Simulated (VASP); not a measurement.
Input of a VASP 6.6.1 run:

File INCAR:

```
PREC     = Accurate       # precision mode
ENCUT    = 520            # plane-wave cutoff, eV
EDIFF    = 1E-7           # SCF threshold, eV
ISMEAR   = -1             # smearing method
SIGMA    = 0.05           # smearing width, eV
LREAL    = Auto         
LASPH    = T              # aspherical terms in the spheres
NELM     = 100            # most SCF steps
ALGO     = Fast           # electronic algorithm
ISIF     = 2              # what is computed and relaxed
LWAVE    = F              # write WAVECAR
LCHARG   = F              # write CHGCAR
GGA      = PE             # functional
NBANDS   = 96             # bands
```

File KPOINTS:

```
regular mesh
0
Gamma
  2 2 2
```

POSCAR

```
Ca4Al8Ge7
1.0
    8.2960531900      0.0000018400      0.0000000000
   -4.1480240000      7.1845943100      0.0000000000
    0.0000000000      0.0000000000      7.1287930000
Ca Al Ge
4 8 7
Direct
   -0.0065721062      0.0062565832     -0.0016820519
    0.0035276345      0.4973899485     -0.0051597795
    0.5020278847     -0.0041306332     -0.0051573948
    0.5029818386      0.4967189406      0.0116475538
    0.1584460523      0.3503880108      0.6210240640
    0.3270883663      0.1177733024      0.3668383975
    0.1414389088      0.8580219667      0.6492946281
    0.3325599503      0.6669874709      0.3296973274
    0.6592148185      0.3406292243      0.6256987684
    0.8448429809      0.1549791676      0.3670819170
    0.6483407879      0.8408937995      0.6208165955
    0.8815383430      0.6726547345      0.3667557748
    0.1800818768      0.3158665014      0.2628092862
    0.3253096640      0.1871694272      0.7422893329
    0.3095077042      0.6891077237      0.6871543331
    0.6776385083      0.3220138331      0.2639340208
    0.8252633857      0.1739734253      0.7372267648
    0.6836745672      0.8198509878      0.2626542810
    0.8121792485      0.6745733018      0.7420327677
```

Potentials or basis: VASP PAW PBE potentials, release 64 (Ca_sv, Al, Ge_d).

Launch:

```console
$ cat potpaw_PBE.64/Ca_sv/POTCAR potpaw_PBE.64/Al/POTCAR potpaw_PBE.64/Ge_d/POTCAR > POTCAR
$ mpirun -np 1 vasp_std > vasp.out
```

**Question.** Predict the band gap on the k mesh.

**Answer.** None (metal or under the smearing width).

**Question.** Estimate the largest force.

**Answer.** 0.725 eV/Å.

Stress tensor (GPa, compression positive):
```
 1.68  0.30 -0.91
 0.30  2.03  0.52
-0.91  0.52  0.35
```

Caveat: the k mesh is coarse (spacing up to 0.44 Å⁻¹), so the values aren't converged.

The PBE single point behind this (19 atoms in its input) took 36 min on one MPI rank of Intel Xeon 6975P-C (Granite Rapids). The host was shared, so the time is rough.
